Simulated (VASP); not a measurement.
## AlFe: energy above the lowest point against volume scale, fitted and tested on a withheld row

System: AlFe, 1 Al and 1 Fe in the cell, space group Pm-3m. From the study “AlFe with optB86b-vdW: from relaxation to properties”.

Method: optB86b-vdW, spin-polarised from a ferromagnetic start; plane waves and PAW (Al, Fe) (VASP 6.6.1). Settings shared by all rows: PAW datasets (Al, Fe), PAW release PBE 64, 8×8×8 k-mesh, ENCUT 400 eV, ISMEAR 1, SIGMA 0.2 eV, starting moments -0.024 0.783 μB. The run is spin-polarised, with a total moment of 0.74 μB a cell. The k-sampling is coarse for a metal, so the Fermi level, moments, pressures and the shape of the cell carry errors. Only a few collinear orders were tried, on the cell as listed. No search among competing phases was made, and a listed structure need not be the one stable at ambient conditions. All values are for a static lattice at zero temperature.

Results; the value marked ? is withheld:

```
volume scale  energy above the lowest point (meV/atom)
        0.94                                     27.72
        0.96                                     12.06
        0.98                                         ?
           1                                      0.00
        1.02                                      2.35
        1.04                                      9.51
        1.06                                     21.11
```

**Question.** What energy above the lowest point should the row at volume scale = 0.98 hold? Fit a suitable law to the other rows.

**Law.** Energy against volume follows the Birch–Murnaghan form, which is a polynomial in the Eulerian strain: third order, a cubic in t = (V/1)^(−2/3) − 1. In symbols, E = c0 + c1 t + c2 t² + c3 t³, with energy above the lowest point in meV/atom.

**Fit.** Least squares on 6 rows gives c0 = -0.0015601, c1 = 19.6437, c2 = 15105.5 and c3 = 1364.96.

```
volume scale          t  computed     fit  computed − fit
        0.94   0.042113     27.72  27.717           0.003
        0.96   0.027588     12.06  12.066          -0.006
           1          0      0.00  -0.002           0.002
        1.02  -0.013115      2.35   2.336           0.014
        1.04  -0.025808      9.51   9.529          -0.019
        1.06  -0.038101     21.11  21.103           0.007
```

The slope vanishes at t = -6.50e-4, so the minimum lies at V = 1 × (1 + t)^(−3/2) = 1.001.

**Prediction.** At volume scale = 0.98, t = 0.01356, so the law predicts 3.046 meV/atom. The computed value is 3.04 meV/atom, within one unit of its last digit of the prediction. The row lies between fitted rows, so this is an interpolation. The miss is of the size of the rounding of the printed values.

Wall times in the study that this comes from, which may hold more runs than are used here (VASP, SCF, optB86b-vdW, spin-polarised, AlFe, 2 atoms, k-mesh 8×8×8, cutoff 400 eV): 7 runs, 8.6 to 11 s each, on 4 MPI ranks of AMD EPYC 9R45 (Zen 5), shared host.

[Lines on the potential files, build, host, timing and source positions are cut from VASP's logs without a mark.]

[Logs are printed without paths, hosts, clocks, repeated set-up lines and the standing remarks that a program may print on its own settings, such as how far it seeks lower states.]

[Hosts, paths, dates, database ids (printed as entryN), source tags and the programs' standing remarks are cut or masked in the printed files.]

[A measured line is paired with the nearest computed mode of its activity, which favours agreement.]

[In band tables of VASP the shares of atoms and orbitals are scaled to a sum of 1 inside the atoms' spheres.]
